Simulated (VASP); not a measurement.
# YPb3 (Pm-3m) in VASP: a series of runs

The runs below take YPb3 through single point, with r2SCAN.

Everything below comes from runs of VASP 6.6.1. Logs are shortened: lines on timing, memory, paths and dates and some standing lists are left out, and cuts for length are marked.

## Step 1: The cell of the first run

Symmetry: Pm-3m, No. 221, cubic system. The conventional cell has a = 4.763 Å, b = 4.763 Å, c = 4.763 Å, α = 90.00°, β = 90.00°, γ = 90.00°. Within 4.4 Å of Y (site symmetry m-3m) lie 12 Pb at 3.37 Å. Pb (site symmetry 4/mmm) has 4 Y at 3.37 Å and 8 Pb at 3.37 Å within 4.4 Å.

## Step 2: Single point, r2SCAN

The input, POSCAR:

```
YPb3
1.0
    4.7632007100      0.0000000000      0.0000000000
    0.0000000000      4.7632007100      0.0000000000
    0.0000000000      0.0000000000      4.7632007100
Y Pb
1 3
Direct
    0.0000000000      0.0000000000      0.0000000000
    0.0000000000      0.5000000000      0.5000000000
    0.5000000000      0.0000000000      0.5000000000
    0.5000000000      0.5000000000      0.0000000000
```

The input, INCAR.step1:

```
PREC = Accurate
ENCUT = 520
ISMEAR = -1
SIGMA = 0.1
LREAL = False
LASPH = True
NELM = 80
NBANDS = 34
GGA = PE
ALGO = Normal
EDIFF = 1E-4
LWAVE = True
LCHARG = False
```

The input, INCAR.step2:

```
PREC = Accurate
ENCUT = 520
EDIFF = 1E-6
ISMEAR = -1
SIGMA = 0.1
LREAL = False
LASPH = True
NELM = 80
ALGO = Normal
ISIF = 2
LWAVE = False
LCHARG = False
METAGGA = R2SCAN
LMIXTAU = True
NBANDS = 34
ISTART = 1
```

The input, KPOINTS:

```
regular mesh
0
Gamma
  7 7 7
```

Potentials or basis: VASP PAW PBE potentials, release 64 (Y_sv, Pb_d).

Launch:

```sh
> cat potpaw_PBE.64/Y_sv/POTCAR potpaw_PBE.64/Pb_d/POTCAR > POTCAR
> cp INCAR.step1 INCAR
> mpirun -np 1 vasp_std > vasp.out
> cp INCAR.step2 INCAR
> mpirun -np 1 vasp_std > vasp.out
```

OUTCAR:

```text
PREC = Accurate
   ENCUT = 520
   EDIFF = 1E-6
   ISMEAR = -1
   LREAL = False
   LASPH = True
   NELM = 80
   ISIF = 2
   METAGGA = R2SCAN
   ISTART = 1

 ion  position               nearest neighbor table
   1  0.000  0.000  0.000-   2 3.37   3 3.37   4 3.37   2 3.37   3 3.37   2 3.37   4 3.37   2 3.37
                             3 3.37   4 3.37   3 3.37   4 3.37
   2  0.000  0.500  0.500-   1 3.37   3 3.37   4 3.37   1 3.37   4 3.37   1 3.37   3 3.37   1 3.37
                             3 3.37   4 3.37   4 3.37   3 3.37
   3  0.500  0.000  0.500-   1 3.37   2 3.37   4 3.37   1 3.37   4 3.37   2 3.37   4 3.37   4 3.37
                             1 3.37   2 3.37   1 3.37   2 3.37
   4  0.500  0.500  0.000-   1 3.37   2 3.37   3 3.37   2 3.37   3 3.37   1 3.37   3 3.37   3 3.37
                             1 3.37   2 3.37   2 3.37   1 3.37

  LATTYP: Found a simple cubic cell.
 ALAT       =     4.7632007100

  Lattice vectors:

 A1 = (   4.7632007100,   0.0000000000,   0.0000000000)
 A2 = (   0.0000000000,   4.7632007100,   0.0000000000)
 A3 = (   0.0000000000,   0.0000000000,   4.7632007100)

Analysis of symmetry for initial positions (statically):
=====================================================================
 Subroutine PRICEL returns:
 Original cell was already a primitive cell.

 Routine SETGRP: Setting up the symmetry group for a
 simple cubic supercell.

 Subroutine GETGRP returns: Found 48 space group operations
 (whereof 48 operations were pure point group operations)
 out of a pool of 48 trial point group operations.

The static configuration has the point symmetry O_h .

Analysis of symmetry for dynamics (positions and initial velocities):
=====================================================================
 Subroutine PRICEL returns:
 Original cell was already a primitive cell.

 Routine SETGRP: Setting up the symmetry group for a
 simple cubic supercell.

 Subroutine GETGRP returns: Found 48 space group operations
 (whereof 48 operations were pure point group operations)
 out of a pool of 48 trial point group operations.

The dynamic configuration has the point symmetry O_h .

 Subroutine INISYM returns: Found 48 space group operations
 (whereof 48 operations are pure point group operations),
 and found     1 'primitive' translations

----------------------------------------------------------------------------------------

                                     Primitive cell

  volume of cell :     108.0679

  direct lattice vectors                    reciprocal lattice vectors
     4.763200710  0.000000000  0.000000000     0.209942864  0.000000000  0.000000000
     0.000000000  4.763200710  0.000000000     0.000000000  0.209942864  0.000000000
     0.000000000  0.000000000  4.763200710     0.000000000  0.000000000  0.209942864

  length of vectors
     4.763200710  4.763200710  4.763200710     0.209942864  0.209942864  0.209942864

  position of ions in fractional coordinates (direct lattice)
     0.000000000  0.000000000  0.000000000
     0.000000000  0.500000000  0.500000000
     0.500000000  0.000000000  0.500000000
     0.500000000  0.500000000  0.000000000

  ion indices of the primitive-cell ions
   primitive index   ion index
                 1           1
                 2           2
                 3           3
                 4           4

----------------------------------------------------------------------------------------

 KPOINTS: regular mesh

Automatic generation of k-mesh.
 Grid dimensions read from file:
 generate k-points for:    7    7    7

 Generating k-lattice:

  Cartesian coordinates                     Fractional coordinates (reciprocal lattice)
     0.029991838  0.000000000  0.000000000     0.142857143  0.000000000  0.000000000
     0.000000000  0.029991838  0.000000000     0.000000000  0.142857143  0.000000000
     0.000000000  0.000000000  0.029991838     0.000000000  0.000000000  0.142857143

  Length of vectors
     0.029991838  0.029991838  0.029991838

  Shift w.r.t. Gamma in fractional coordinates (k-lattice)
     0.000000000  0.000000000  0.000000000

 Subroutine IBZKPT returns following result:
 ===========================================

 Found     20 irreducible k-points:

 Following reciprocal coordinates:
            Coordinates               Weight
  0.000000  0.000000  0.000000      1.000000
  0.142857  0.000000  0.000000      6.000000
  0.285714  0.000000  0.000000      6.000000
  0.428571  0.000000  0.000000      6.000000
  0.142857  0.142857  0.000000     12.000000
  0.285714  0.142857  0.000000     24.000000
[... 12 lines left out ...]
  0.428571  0.428571  0.285714     24.000000
  0.428571  0.428571  0.428571      8.000000
   k-points           NKPTS =     20   k-points in BZ     NKDIM =     20   number of bands    NBANDS=     34
   number of dos      NEDOS =    301   number of ions     NIONS =      4
   total plane-waves  NPLWV =  46656
   dimension x,y,z NGX =    36 NGY =   36 NGZ =   36
   dimension x,y,z NGXF=    72 NGYF=   72 NGZF=   72
   ions per type =               1   3
   NGX,Y,Z   is equivalent  to a cutoff of  12.56, 12.56, 12.56 a.u.
   NGXF,Y,Z  is equivalent  to a cutoff of  25.13, 25.13, 25.13 a.u.
 SYSTEM =  unknown system
   PREC   = accura    normal or accurate (medium, high low for compatibility)
   ISTART =      1    job   : 0-new  1-cont  2-samecut
   ICHARG =      0    charge: 1-file 2-atom 10-const
   ISPIN  =      1    spin polarized calculation?
   LNONCOLLINEAR =      F non collinear calculations
   LSORBIT =      F    spin-orbit coupling
   LASPH  =      T    aspherical Exc in radial PAW
   ENCUT  =  520.0 eV  38.22 Ry    6.18 a.u.   8.86  8.86  8.86*2*pi/ulx,y,z
   NELM   =     80;   NELMIN=  2; NELMDL=  0     # of ELM steps
   EDIFF  = 0.1E-05   stopping-criterion for ELM
   LREAL  =      F    real-space projection
   EDIFFG = 0.1E-04   stopping-criterion for IOM
   NSW    =      0    number of steps for IOM
   IBRION =     -1    ionic relax: 0-MD 1-quasi-New 2-CG
   NFREE  =      0    steps in history (QN), initial steepest desc. (CG)
   ISIF   =      2    stress and relaxation
   ISYM   =      2    0-nonsym 1-usesym 2-fastsym
   POTIM  = 0.5000    time-step for ionic-motion
   TEBEG  =    0.0;   TEEND  =   0.0 temperature during run
   PSTRESS=    0.0 pullay stress
   NELECT =      53.0000    total number of electrons
   NUPDOWN=      -1.0000    fix difference up-down
   EMIN   =  10.00;   EMAX   =-10.00  energy-range for DOS
   EFERMI =   0.00;   METHOD = LEGACY
   ISMEAR =    -1;   SIGMA  =   0.10  broadening in eV -4-tet -1-fermi 0-gaus
   EFERMI_NEDOS =   21; number of points for ismear=-14 and -15
   IALGO  =     38    algorithm
   IMIX   =      4    mixing-type and parameters
     AMIX     =   0.40;   BMIX     =  1.00
     AMIX_MAG =   1.60;   BMIX_MAG =  1.00
  volume/ion in A,a.u.               =      27.02       182.32
  Fermi-wavevector in a.u.,A,eV,Ry     =   1.291025  2.439683 22.677442  1.666745
  Thomas-Fermi vector in A             =   2.422820
   LORBIT       =      0    0 simple, 1 ext, 2 COOP (PROOUT), +10 PAW based schemes
   METAGGA = R2SCAN    functional components
   LHFCALC =     F    Hartree Fock is set to
   AEXX    =    0.0000 exact exchange contribution
   IVDW    =     0    specifies the selected vdW correction
   LEPSILON=     F    determine dielectric tensor
   LRPA    =     F    only Hartree local field effects (RPA)
 non-spin polarized calculation
  energy-cutoff  :      520.00
  volume of cell :      108.07
 maximum number of plane-waves:      2945
 NGX is ok and might be reduce to    36
   NGX = 17   NGY = 17   NGZ = 17

 number of electron      53.0000006 magnetization

 Free energy of the ion-electron system (eV)
  ---------------------------------------------------
  ext. energy  EPLUGINS =         0.00000000
  ---------------------------------------------------
  free energy    TOTEN  =      -190.59956228 eV

  energy without entropy =     -190.54995096  energy(sigma->0) =     -190.57475662

 E-fermi :   7.7239     XC(G=0): -11.4271

 val. band max:        7.6451090908   @ k =   0.2857   0.2857   0.1429
 cond. band min:       7.7842320545   @ k =   0.2857   0.2857   0.0000
 fundamental gap:      0.1391229637
 Fermi energy:         7.7238539351

 k-point     1 :       0.0000    0.0000    0.0000
  band No.  band energies     occupation
      1     -37.4225      2.00000
      2     -16.7611      2.00000
      3     -16.7611      2.00000
      4     -16.7611      2.00000
      5     -10.2016      2.00000
      6     -10.2016      2.00000
[... 26 lines left out ...]
     33       9.7331      0.00000
     34       9.8046      0.00000

 k-point     2 :       0.1429    0.0000    0.0000
  band No.  band energies     occupation
      1     -37.4224      2.00000
      2     -16.7670      2.00000
      3     -16.7618      2.00000
      4     -16.7618      2.00000
      5     -10.1964      2.00000
      6     -10.1741      2.00000
[... 26 lines left out ...]
     33      10.7068      0.00000
     34      11.3672      0.00000

 k-point     3 :       0.2857    0.0000    0.0000
  band No.  band energies     occupation
      1     -37.4221      2.00000
      2     -16.7801      2.00000
      3     -16.7634      2.00000
      4     -16.7634      2.00000
      5     -10.1842      2.00000
      6     -10.1162      2.00000
[... 26 lines left out ...]
     33      11.0306      0.00000
     34      11.7289      0.00000
[... 556 lines left out ...]
 k-point    19 :       0.4286    0.4286    0.2857
  band No.  band energies     occupation
      1     -37.4213      2.00000
      2     -16.7804      2.00000
      3     -16.7790      2.00000
      4     -16.7733      2.00000
      5     -10.0773      2.00000
      6     -10.0418      2.00000
[... 26 lines left out ...]
     33      11.9910      0.00000
     34      13.1827      0.00000

 k-point    20 :       0.4286    0.4286    0.4286
  band No.  band energies     occupation
      1     -37.4212      2.00000
      2     -16.7780      2.00000
      3     -16.7765      2.00000
      4     -16.7765      2.00000
      5     -10.0830      2.00000
      6     -10.0624      2.00000
[... 26 lines left out ...]
     33      13.6057      0.00000
     34      13.6103      0.00000

------------------------ aborting loop because EDIFF is reached ----------------------------------------

  FORCE on cell =-STRESS in cart. coord.  units (eV):
  Direction    XX          YY          ZZ          XY          YZ          ZX
  --------------------------------------------------------------------------------------
  -------------------------------------------------------------------------------------
  Total        2.5868351      2.5868351      2.5868351      0.0000000     -0.0000000      0.0000000
  in kB       38.3515289     38.3515289     38.3515289      0.0000000     -0.0000000      0.0000000
  external PRESSURE =      38.3515289 kB  Pullay stress =       0.0000000 kB

 VOLUME and BASIS-vectors are now :
 -----------------------------------------------------------------------------
  energy-cutoff  :      520.00
  volume of cell :      108.07
      direct lattice vectors                 reciprocal lattice vectors
     4.763200710  0.000000000  0.000000000     0.209942864  0.000000000  0.000000000
     0.000000000  4.763200710  0.000000000     0.000000000  0.209942864  0.000000000
     0.000000000  0.000000000  4.763200710     0.000000000  0.000000000  0.209942864

 POSITION                                       TOTAL-FORCE (eV/Angst)
 -----------------------------------------------------------------------------------
      0.00000      0.00000      0.00000         0.000000      0.000000      0.000000
      0.00000      2.38160      2.38160         0.000000      0.000000      0.000000
      2.38160      0.00000      2.38160         0.000000      0.000000      0.000000
      2.38160      2.38160      0.00000         0.000000      0.000000      0.000000
 -----------------------------------------------------------------------------------
    total drift:                                0.000000      0.000000      0.000000

  FREE ENERGIE OF THE ION-ELECTRON SYSTEM (eV)
  ---------------------------------------------------
  free  energy   TOTEN  =      -190.5995622771 eV

  energy  without entropy=     -190.5499509609  energy(sigma->0) =     -190.57475662
```

Run time: 7.4 min. Hardware: 1 thread of Intel Xeon 8259CL, shared host; peak memory 0.26 GiB.

What came out:

* Free energy: -190.5996 eV
* Pressure: 3.8 GPa
* Band gap on the k mesh: zero (an odd number of electrons rules out a gap without spin polarisation)

Levels at points of the mesh, in eV from the Fermi level:
```csv
k point,band 24,band 25,band 26,band 27,band 28,band 29
"(0.00, 0.00, 0.00)",-3.21,-3.21,1.57,1.57,1.57,1.74
```

Caveat: the cell stands under pressure; the PAW data sets were made with another functional, which shifts forces and pressure a little; spin-orbit coupling is left out, which moves the levels of the heavy elements.

## Step 3: Single point, r2SCAN

This run uses another cell than the first one, of 27.59 Å³/atom.

The input, POSCAR:

```
YPb3
1.0
    4.7967454800      0.0000000000      0.0000000000
    0.0000000000      4.7967454800      0.0000000000
    0.0000000000      0.0000000000      4.7967454800
Y Pb
1 3
Direct
    0.0000000000      0.0000000000      0.0000000000
    0.0000000000      0.5000000000      0.5000000000
    0.5000000000      0.0000000000      0.5000000000
    0.5000000000      0.5000000000      0.0000000000
```

The input, INCAR.step1:

```
ALGO = Normal ; EDIFF = 1E-4
ENCUT = 520 ; GGA = PE
ISMEAR = -1 ; LASPH = True
LCHARG = False ; LREAL = False
LWAVE = True ; NBANDS = 34
NELM = 80 ; PREC = Accurate
SIGMA = 0.1
```

The input, INCAR.step2:

```
ALGO = Normal ; EDIFF = 1E-6
ENCUT = 520 ; ISIF = 2
ISMEAR = -1 ; ISTART = 1
LASPH = True ; LCHARG = False
LMIXTAU = True ; LREAL = False
LWAVE = False ; METAGGA = R2SCAN
NBANDS = 34 ; NELM = 80
PREC = Accurate ; SIGMA = 0.1
```

The input, KPOINTS:

```
k-points
0
Gamma
  7 7 7
```

Potentials or basis: VASP PAW PBE potentials, release 64 (Y_sv, Pb_d).

Launch:

```sh
> cat potpaw_PBE.64/Y_sv/POTCAR potpaw_PBE.64/Pb_d/POTCAR > POTCAR
> cp INCAR.step1 INCAR
> mpirun -np 1 vasp_std > vasp.out
> cp INCAR.step2 INCAR
> mpirun -np 1 vasp_std > vasp.out
```

Run time: 6.8 min. Hardware: 1 thread of Intel Xeon 8259CL, shared host; peak memory 0.26 GiB.

Results (log left out):

```
Free energy            : -190.6451 eV
Pressure               : 2.4 GPa
Band gap on the k mesh : zero (an odd number of electrons rules out a gap without spin polarisation)
```

Levels at points of the mesh, in eV from the Fermi level:
| k point | band 24 | band 25 | band 26 | band 27 | band 28 | band 29 |
| --- | --- | --- | --- | --- | --- | --- |
| (0.00, 0.00, 0.00) | -3.13 | -3.13 | 1.56 | 1.56 | 1.56 | 1.70 |

Caveat: the PAW data sets were made with another functional, which shifts forces and pressure a little; spin-orbit coupling is left out, which moves the levels of the heavy elements.

The gap in the log of VASP goes by the Fermi energy; the results here count the filled bands.